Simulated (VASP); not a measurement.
# SnS: what each functional gives, and what it costs, part 3 of 3

Which functional reproduces the measured band gap of SnS, and what does it cost? LASPH is on for some levels and off for others; the table marks which. The start is a cell from a database of measured crystal structures.

VASP 6.6.1, plane waves and PAW; the level of theory is named at each step.

So far, least gap on mesh and path (eV): step 2 (bands, level LDA, k 2×4×3) 0.720; step 6 (bands, level AM05, k 2×4×3) 0.740; step 8 (bands, level HSE06, k 2×4×3) 1.22; step 9 (bands, level B3LYP, k 2×4×3) 1.75; step 11 (bands, level PBE + SOC) 0.753.

### 12. Bands with TB-mBJ + SOC

This step: TB-mBJ, spin-orbit coupling; plane waves and PAW (Sn_d, S) (VASP 6.6.1).

INCAR

```
SYSTEM = SnS
PREC = Accurate
ENCUT = 400
EDIFF = 1E-06
NELM = 150
ISMEAR = 0
SIGMA = 0.02
LREAL = .FALSE.
ALGO = Normal
METAGGA = MBJ
LASPH = .TRUE.
LNONCOLLINEAR = .TRUE.
MAGMOM = 0 0 0 0 0 0 0 0 0 0 0 0 0 0 0 0 0 0 0 0 0 0 0 0
NBANDS = 98
GGA_COMPAT = .FALSE.
LSORBIT = .TRUE.
LORBIT = 11
LWAVE = .FALSE.
LCHARG = .FALSE.
KPAR = 4
NCORE = 2
```

POSCAR

```
SnS
1.0
   11.2000000000      0.0000000000      0.0000000000
    0.0000000000      3.9870000000      0.0000000000
    0.0000000000      0.0000000000      4.3340000000
Sn S
4 4
Direct
    0.1194000000      0.2500000000      0.1198000000
    0.3806000000      0.7500000000      0.6198000000
    0.6194000000      0.2500000000      0.3802000000
    0.8806000000      0.7500000000      0.8802000000
    0.8508000000      0.2500000000      0.4793000000
    0.6492000000      0.7500000000      0.9793000000
    0.3508000000      0.2500000000      0.0207000000
    0.1492000000      0.7500000000      0.5207000000
```

KPOINTS

```
Automatic mesh
0
Gamma
2 5 4
0 0 0
```

KPOINTS_OPT

```
Line mode
12
Line-mode
Reciprocal
  0.00000000   0.00000000   0.00000000 GAMMA
  0.00000000   0.50000000   0.00000000 X

  0.00000000   0.50000000   0.00000000 X
  0.00000000   0.50000000   0.50000000 S

  0.00000000   0.50000000   0.50000000 S
  0.00000000   0.00000000   0.50000000 Y

  0.00000000   0.00000000   0.50000000 Y
  0.00000000   0.00000000   0.00000000 GAMMA

  0.00000000   0.00000000   0.00000000 GAMMA
  0.50000000   0.00000000   0.00000000 Z

  0.50000000   0.00000000   0.00000000 Z
  0.50000000   0.50000000   0.00000000 U

  0.50000000   0.50000000   0.00000000 U
  0.50000000   0.50000000   0.50000000 R

  0.50000000   0.50000000   0.50000000 R
  0.50000000   0.00000000   0.50000000 T

  0.50000000   0.00000000   0.50000000 T
  0.50000000   0.00000000   0.00000000 Z

  0.00000000   0.00000000   0.50000000 Y
  0.50000000   0.00000000   0.50000000 T

  0.50000000   0.50000000   0.00000000 U
  0.00000000   0.50000000   0.00000000 X

  0.00000000   0.50000000   0.50000000 S
  0.50000000   0.50000000   0.50000000 R
```

Potentials, in the order of the species: Sn_d and S (PBE family, release 64).

The run is started by

```sh
$ mpirun -np 8 vasp_ncl
```

Wall time 7.2 min (8 MPI ranks of AMD EPYC 9R45, shared host); peak memory 4.7 GiB; 57 min of CPU time.

The electronic bands at the labelled points (eV, zero at the valence-band top; v1 is the highest filled band, c1 the lowest empty one):

| point | v4 | v3 | v2 | v1 | c1 | c2 | c3 | c4 |
| --- | --- | --- | --- | --- | --- | --- | --- | --- |
| Γ | -1.03 | -1.03 | -0.71 | -0.71 | 1.21 | 1.21 | 3.25 | 3.25 |
| 0.45 of the way | -0.82 | -0.82 | -0.43 | -0.43 | 1.53 | 1.53 | 1.77 | 1.77 |
| X | -1.02 | -1.02 | -1.02 | -1.02 | 1.55 | 1.55 | 1.55 | 1.55 |
| 0.45 of the way | -1.04 | -1.04 | -0.99 | -0.99 | 1.50 | 1.50 | 1.63 | 1.63 |
| S | -1.64 | -1.64 | -1.64 | -1.64 | 2.97 | 2.97 | 2.97 | 2.97 |
| 0.55 of the way | -1.03 | -1.03 | -0.96 | -0.96 | 1.76 | 1.76 | 1.90 | 1.90 |
| Y | -0.07 | -0.07 | -0.07 | -0.07 | 1.75 | 1.75 | 1.75 | 1.75 |
| 0.45 of the way | -0.65 | -0.65 | -0.30 | -0.30 | 1.61 | 1.61 | 1.82 | 1.82 |
| Γ | -1.03 | -1.03 | -0.71 | -0.71 | 1.21 | 1.21 | 3.25 | 3.25 |
| 0.55 of the way | -0.92 | -0.92 | -0.74 | -0.74 | 1.92 | 1.92 | 3.06 | 3.06 |
| Z | -0.81 | -0.81 | -0.81 | -0.81 | 2.81 | 2.81 | 2.81 | 2.81 |
| 0.55 of the way | -0.62 | -0.62 | -0.61 | -0.61 | 1.85 | 1.85 | 1.85 | 1.85 |
| U | -1.13 | -1.13 | -1.13 | -1.13 | 1.85 | 1.85 | 1.85 | 1.85 |
| 0.45 of the way | -1.65 | -1.65 | -1.61 | -1.61 | 2.41 | 2.41 | 2.50 | 2.50 |
| R | -1.85 | -1.85 | -1.85 | -1.85 | 2.82 | 2.82 | 2.82 | 2.82 |
| 0.55 of the way | -1.34 | -1.34 | -1.34 | -1.34 | 2.64 | 2.64 | 2.64 | 2.64 |
| T | -0.07 | -0.07 | -0.07 | -0.07 | 1.72 | 1.72 | 1.72 | 1.72 |
| 0.45 of the way | -0.78 | -0.78 | -0.78 | -0.78 | 2.18 | 2.18 | 2.18 | 2.18 |
| Z | -0.81 | -0.81 | -0.81 | -0.81 | 2.81 | 2.81 | 2.81 | 2.81 |
| jump to Y | -0.07 | -0.07 | -0.07 | -0.07 | 1.75 | 1.75 | 1.75 | 1.75 |
| 0.55 of the way | -0.07 | -0.07 | -0.07 | -0.07 | 1.72 | 1.72 | 1.72 | 1.72 |
| T | -0.07 | -0.07 | -0.07 | -0.07 | 1.72 | 1.72 | 1.72 | 1.72 |
| jump to U | -1.13 | -1.13 | -1.13 | -1.13 | 1.85 | 1.85 | 1.85 | 1.85 |
| 0.55 of the way | -1.07 | -1.07 | -1.07 | -1.07 | 1.64 | 1.64 | 1.64 | 1.64 |
| X | -1.02 | -1.02 | -1.02 | -1.02 | 1.55 | 1.55 | 1.55 | 1.55 |
| jump to S | -1.64 | -1.64 | -1.64 | -1.64 | 2.97 | 2.97 | 2.97 | 2.97 |

Of the projections kept (Sn, S), the largest for each band there; the rest of the weight can lie on other orbitals:

| point | v4 | v3 | v2 | v1 | c1 | c2 | c3 | c4 |
| --- | --- | --- | --- | --- | --- | --- | --- | --- |
| Γ | S 0.71 | S 0.71 | S 0.65 | S 0.65 | Sn 0.91 | Sn 0.91 | Sn 0.74 | Sn 0.74 |
| X | Sn 0.55 | Sn 0.55 | Sn 0.55 | Sn 0.55 | Sn 0.76 | Sn 0.76 | Sn 0.76 | Sn 0.76 |
| S | S 0.62 | S 0.62 | S 0.62 | S 0.62 | Sn 0.66 | Sn 0.66 | Sn 0.66 | Sn 0.66 |
| Y | Sn 0.59 | Sn 0.59 | Sn 0.59 | Sn 0.59 | Sn 0.75 | Sn 0.75 | Sn 0.76 | Sn 0.75 |
| Γ | S 0.71 | S 0.71 | S 0.65 | S 0.65 | Sn 0.91 | Sn 0.91 | Sn 0.74 | Sn 0.74 |
| Z | S 0.67 | S 0.67 | S 0.67 | S 0.67 | Sn 0.71 | Sn 0.71 | Sn 0.71 | Sn 0.71 |

The gap is 1.08 eV, indirect. Against TB-mBJ that is -0.01 eV, on another mesh; this run took 3.5 times the core time. The gap lies -0.01 eV from the measured 1.09 eV.

### 13. The ladder as a table

This step: ladder of functionals on one cell; plane waves and PAW (VASP 6.6.1).

No new run; the numbers come from the runs before.

A gap of 0 means none; cost is the wall time of each run, as given at its step, times its ranks, without the set-up around it; LASPH differs between rows, which moves results and costs too. Results by level, by row:

| level | gap (eV) | least direct gap (eV) | pressure (GPa) | cost (core minutes) | LASPH |
| --- | --- | --- | --- | --- | --- |
| LDA | 0.72 | 0.852 | -2.29 | 9.33 | off |
| PBEsol | 0.708 | 0.845 | -0.9 | 9.47 | off |
| PBE | 0.766 | 0.913 | 2.17 | 8.93 | off |
| TB-mBJ | 1.094 | 1.315 | - | 16.1 | on |
| AM05 | 0.74 | 0.879 | -0.5 | 9.6 | off |
| HSE06 | 1.219 | 1.382 | - | 336 | on |
| B3LYP | 1.747 | 1.949 | - | 345 | on |
| PBE + SOC | 0.753 | 0.897 | 2.22 | 35.5 | on |
| TB-mBJ + SOC | 1.08 | 1.301 | - | 57.2 | on |

### 14. Results

```json
{"gap, LDA": "0.720 eV", "gap, PBEsol": "0.708 eV", "gap, PBE": "0.766 eV", "gap, TB-mBJ": "1.09 eV", "gap, AM05": "0.740 eV", "gap, HSE06": "1.22 eV", "gap, B3LYP": "1.75 eV", "gap, PBE + SOC": "0.753 eV", "gap, TB-mBJ + SOC": "1.08 eV"}
```

For SnS, without spin-orbit coupling, the functional decides between a gap of 0.708 eV (PBEsol) and 1.75 eV (B3LYP), while across these levels the cost spans a factor of 39. The cheapest level with spin-orbit coupling whose gap lies within 0.15 eV of experiment (a bound picked here) is TB-mBJ + SOC, at 57 core minutes. HSE06 moves the gap by +0.45 eV from PBE, at about 38 times the core time, though on fewer points of the path. Spin-orbit coupling changes the PBE gap by -0.01 eV (the two runs use different meshes). Adding the spin-orbit shift of PBE (-0.01 eV) to levels run without it gives estimates of 1.21 eV for HSE06 and 1.73 eV for B3LYP; the shift need not carry over unchanged. TB-mBJ lands -0.12 eV from HSE06 at 4.8 % of its cost. All levels use one geometry, and one mesh but for spin-orbit runs, kept coarse to afford the hybrids, so no gap here is fully converged. Costs come from a shared host, and the hybrids use PRECFOCK = Fast. Not obtained: the dielectric constant with PBE, because the run hit its time limit. These are single-particle gaps of a static lattice, without excitons or temperature. LASPH is on for some levels and off for others, so differences between them are not the functional's alone. The spin-orbit shifts include the switch to LASPH.

Calculation against experiment:

| quantity | measured | PBE + spin-orbit | TB-mBJ + spin-orbit | HSE06 plus the spin-orbit shift of PBE | B3LYP plus the spin-orbit shift of PBE |
| --- | --- | --- | --- | --- | --- |
| band gap (least gap) (eV) | 1.09 | 0.75 (-0.34 eV) | 1.08 (-0.01 eV) | 1.21 (+0.12 eV) | 1.73 (+0.64 eV) |

Measured values from arxiv:2409.17412 (2024).

Verdict: For the band gap, of the levels listed nearest comes TB-mBJ + spin-orbit (-0.01 eV, good agreement) and farthest B3LYP plus the spin-orbit shift of PBE (+0.64 eV, a clear miss). An optical gap can lie under the band gap by the exciton's binding. Zero-point and thermal motion shift the measured gap. No cell relaxation is part of this session.

[Lines on the potential files, build, host, timing and source positions are cut from VASP's logs without a mark.]

[Logs are printed without paths, hosts, clocks, repeated set-up lines and the standing remarks that a program may print on its own settings, such as how far it seeks lower states.]

[Hosts, paths, dates, database ids (printed as entryN), source tags and the programs' standing remarks are cut or masked in the printed files.]

[A measured line is paired with the nearest computed mode of its activity, which favours agreement.]

[In band tables of VASP the shares of atoms and orbitals are scaled to a sum of 1 inside the atoms' spheres.]
